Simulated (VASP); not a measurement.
# Gap, carriers and strain in K2Se, part 3 of 8

The runs below take K2Se at its given cell and follow the band edges through several levels. The start is a cell from a database of measured crystal structures.

VASP 6.6.1, plane waves and PAW; the level of theory is named at each step.

Still holding for the runs below: LASPH is switched on together with spin-orbit coupling, so the change from the scalar run holds both.

So far, least gap on mesh and path (eV): step 3 (bands on a dense mesh, LDA) 1.90; step 5 (bands with spin-orbit coupling, LDA, spin-orbit coupling) 1.81.

**6. Effective masses with spin-orbit coupling**

Level of this step: LDA, spin-orbit coupling; plane waves and PAW (K_sv, Se) (VASP).

The masses are taken again with the coupling, at the edges of the step before.

Contents of INCAR:

```
SYSTEM = K2Se
PREC = Accurate
ENCUT = 400
EDIFF = 1E-08
NELM = 100
ISMEAR = 0
SIGMA = 0.02
LREAL = .FALSE.
ALGO = Normal
GGA = CA
LNONCOLLINEAR = .TRUE.
MAGMOM = 0 0 0 0 0 0 0 0 0
NBANDS = 36
GGA_COMPAT = .FALSE.
LASPH = .TRUE.
LSORBIT = .TRUE.
LORBIT = 11
LWAVE = .FALSE.
LCHARG = .FALSE.
KPAR = 4
```

Contents of POSCAR:

```
K2Se
1.0
    0.0000000000      3.8380000000      3.8380000000
    3.8380000000      0.0000000000      3.8380000000
    3.8380000000      3.8380000000      0.0000000000
K Se
2 1
Direct
    0.2500000000      0.2500000000      0.2500000000
    0.7500000000      0.7500000000      0.7500000000
    0.0000000000      0.0000000000      0.0000000000
```

Contents of KPOINTS:

```
Automatic mesh
0
Gamma
6 6 6
0 0 0
```

Contents of KPOINTS_OPT:

```
points round the band edges
26
Reciprocal
  0.5000000000   0.5000000000   0.0000000000 1
  0.0000000000   0.0000000000   0.0000000000 1
  0.5000000000   0.4951133066  -0.0048866934 1
  0.5000000000   0.5048866934   0.0048866934 1
  0.4951133066   0.5000000000  -0.0048866934 1
  0.5048866934   0.5000000000   0.0048866934 1
  0.4951133066   0.4951133066   0.0000000000 1
  0.5048866934   0.5048866934   0.0000000000 1
  0.5000000000   0.4816748999  -0.0183251001 1
  0.5000000000   0.5183251001   0.0183251001 1
  0.4816748999   0.5000000000  -0.0183251001 1
  0.5183251001   0.5000000000   0.0183251001 1
  0.4816748999   0.4816748999   0.0000000000 1
  0.5183251001   0.5183251001   0.0000000000 1
  0.0000000000  -0.0048866934  -0.0048866934 1
  0.0000000000   0.0048866934   0.0048866934 1
 -0.0048866934   0.0000000000  -0.0048866934 1
  0.0048866934   0.0000000000   0.0048866934 1
 -0.0048866934  -0.0048866934   0.0000000000 1
  0.0048866934   0.0048866934   0.0000000000 1
  0.0000000000  -0.0183251001  -0.0183251001 1
  0.0000000000   0.0183251001   0.0183251001 1
 -0.0183251001   0.0000000000  -0.0183251001 1
  0.0183251001   0.0000000000   0.0183251001 1
 -0.0183251001  -0.0183251001   0.0000000000 1
  0.0183251001   0.0183251001   0.0000000000 1
```

Potentials, in the order of the species: K_sv and Se (LDA family, release 64).

Command:

```console
> mpirun -np 4 vasp_ncl
```

Output:

```text
[... set-up lines as in an earlier step ...]
 entering main loop
       N       E                     dE             d eps       ncg     rms          rms(c)
[... 12 cycles as in an earlier step ...]
DAV:  13    -0.989003080615E+01   -0.10585E-04   -0.19361E-05  1508   0.173E-02    0.260E-02
DAV:  14    -0.989004191615E+01   -0.11110E-04   -0.75898E-06  1304   0.127E-02    0.639E-03
DAV:  15    -0.989004196183E+01   -0.45686E-07   -0.18237E-07  1504   0.295E-03    0.417E-03
DAV:  16    -0.989004190409E+01    0.57740E-07   -0.27361E-07  1472   0.392E-03    0.980E-04
DAV:  17    -0.989004190880E+01   -0.47050E-08   -0.33504E-08  1408   0.983E-04
   1 F= -.98900419E+01 E0= -.98900419E+01  d E =-.216627E-26  mag=     0.0000     0.0000     0.0000
 Start KPOINTS_OPT (optional k-point list driver)
k-point batch [1-16\26]
       N       E                     dE             ncg
DAV:   1    -0.245893954688E+04   -0.96392E+04     1160
DAV:   2    -0.474690861389E+04   -0.22880E+04     1336
DAV:   3    -0.494817687722E+04   -0.20127E+03     1784
DAV:   4    -0.495919665977E+04   -0.11020E+02     1904
DAV:   5    -0.495952962115E+04   -0.33296E+00     1684
DAV:   6    -0.495953325873E+04   -0.36376E-02     1776
DAV:   7    -0.495953334704E+04   -0.88302E-04     1740
DAV:   8    -0.495953334854E+04   -0.15060E-05     1732
DAV:   9    -0.495953334858E+04   -0.42773E-07     1544
DAV:  10    -0.495953334859E+04   -0.18017E-08     1156
k-point batch [17-26\26]
       N       E                     dE             ncg
DAV:   1     0.628001497123E+03   -0.15990E+04      720
DAV:   2    -0.840728687723E+03   -0.14687E+04      836
DAV:   3    -0.966397290949E+03   -0.12567E+03     1128
DAV:   4    -0.971709373912E+03   -0.53121E+01     1040
DAV:   5    -0.971945809607E+03   -0.23644E+00     1104
DAV:   6    -0.971949076023E+03   -0.32664E-02     1236
DAV:   7    -0.971949138289E+03   -0.62266E-04     1032
DAV:   8    -0.971949142696E+03   -0.44070E-05     1080
DAV:   9    -0.971949142763E+03   -0.66568E-07      904
DAV:  10    -0.971949142770E+03   -0.78221E-08      736
```

Run time: 81 s. Hardware: 4 MPI ranks of AMD EPYC 7R43, shared host; peak memory 1.4 GiB; 5.3 min of CPU time.

Parts of OUTCAR (step 6):

```text
   NELECT =      24.0000    total number of electrons

 E-fermi :  -0.6303

 k-point     1 :       0.0000    0.0000    0.0000
  band No.  band energies     occupation
    ...
     20      -1.2115      1.00000
     21      -0.9143      1.00000
     22      -0.9143      1.00000
     23      -0.9143      1.00000
     24      -0.9143      1.00000
     25       1.0350      0.00000
     26       1.0350      0.00000
     27       4.2789      0.00000
     28       4.2789      0.00000
     29       4.2789      0.00000
    ...

  Total       -1.0093385     -1.0093385     -1.0093385      0.0000000      0.0000000      0.0000000
  in kB      -14.3021896    -14.3021896    -14.3021896      0.0000000      0.0000000      0.0000000
  external PRESSURE =     -14.3021896 kB  Pullay stress =       0.0000000 kB

 POSITION                                       TOTAL-FORCE (eV/Angst)
 -----------------------------------------------------------------------------------
      1.91900      1.91900      1.91900        -0.000000      0.000000      0.000000
      5.75700      5.75700      5.75700        -0.000000      0.000000     -0.000000
      0.00000      0.00000      0.00000         0.000000     -0.000000     -0.000000
 -----------------------------------------------------------------------------------
    total drift:                                0.000000      0.000000      0.000000

  FREE ENERGIE OF THE ION-ELECTRON SYSTEM (eV)
  ---------------------------------------------------
  free  energy   TOTEN  =        -9.8900419088 eV

  energy  without entropy=       -9.8900419088  energy(sigma->0) =       -9.89004191

 Spin-Orbit-Coupling matrix elements
 Ion:    1  E_soc:     -0.0088728
 Ion:    2  E_soc:     -0.0088728
 Ion:    3  E_soc:     -0.0401321

 magnetization (x)
# of ion       s       p       d       tot
------------------------------------------
    1       -0.000  -0.000   0.000  -0.000
    2       -0.000  -0.000   0.000  -0.000
    3       -0.000   0.000   0.000  -0.000
--------------------------------------------------
tot         -0.000  -0.000   0.000  -0.000

 magnetization (y)
# of ion       s       p       d       tot
------------------------------------------
    1        0.000   0.000   0.000   0.000
    2        0.000  -0.000   0.000  -0.000
    3        0.000   0.000  -0.000   0.000
--------------------------------------------------
tot          0.000  -0.000  -0.000  -0.000

 magnetization (z)
# of ion       s       p       d       tot
------------------------------------------
    1        0.000  -0.000   0.000  -0.000
    2        0.000  -0.000   0.000  -0.000
    3        0.000   0.000  -0.000   0.000
--------------------------------------------------
tot          0.000  -0.000  -0.000  -0.000

[... 8 parts as in an earlier step ...]

[... 9 further parts left out ...]
```

Numbers from this step:

```
SCF cycles   : 17
Fermi energy : -0.6303 eV
pressure     : -1.430 GPa
```

The spin moment in the PAW sphere vanishes on all atoms.

On-site spin-orbit energy by atom:

```
atom  on-site spin-orbit energy (eV)
  K1                         -0.0089
  K2                         -0.0089
 Se3                         -0.0401
```

Central differences; holes have negative curvature. Effective masses along the Cartesian axes:

```
edge  band from the gap  direction  step (Å⁻¹)  mass (electron masses)
 VBM                 -1          x       0.008                  -2.013
 VBM                 -2          x       0.008                  -2.013
 VBM                 -1          y       0.008                  -2.013
 VBM                 -2          y       0.008                  -2.013
 VBM                 -1          z       0.008                  -8.188
 VBM                 -2          z       0.008                  -8.188
 VBM                 -1          x        0.03                  -2.026
 VBM                 -2          x        0.03                  -2.026
 VBM                 -1          y        0.03                  -2.026
 VBM                 -2          y        0.03                  -2.026
 VBM                 -1          z        0.03                   -8.19
 VBM                 -2          z        0.03                   -8.19
 CBM                  1          x       0.008                  0.3001
 CBM                  2          x       0.008                  0.3001
 CBM                  1          y       0.008                  0.3001
 CBM                  2          y       0.008                  0.3001
 CBM                  1          z       0.008                  0.3001
 CBM                  2          z       0.008                  0.3001
 CBM                  1          x        0.03                  0.3014
 CBM                  2          x        0.03                  0.3014
 CBM                  1          y        0.03                  0.3014
 CBM                  2          y        0.03                  0.3014
 CBM                  1          z        0.03                  0.3014
 CBM                  2          z        0.03                  0.3014
```

(Part 3 of 8 ends here.)

[Lines on the potential files, build, host, timing and source positions are cut from VASP's logs without a mark.]

[Logs are printed without paths, hosts, clocks, repeated set-up lines and the standing remarks that a program may print on its own settings, such as how far it seeks lower states.]

[Hosts, paths, dates, database ids (printed as entryN), source tags and the programs' standing remarks are cut or masked in the printed files.]

[In band tables of VASP the shares of atoms and orbitals are scaled to a sum of 1 inside the atoms' spheres.]
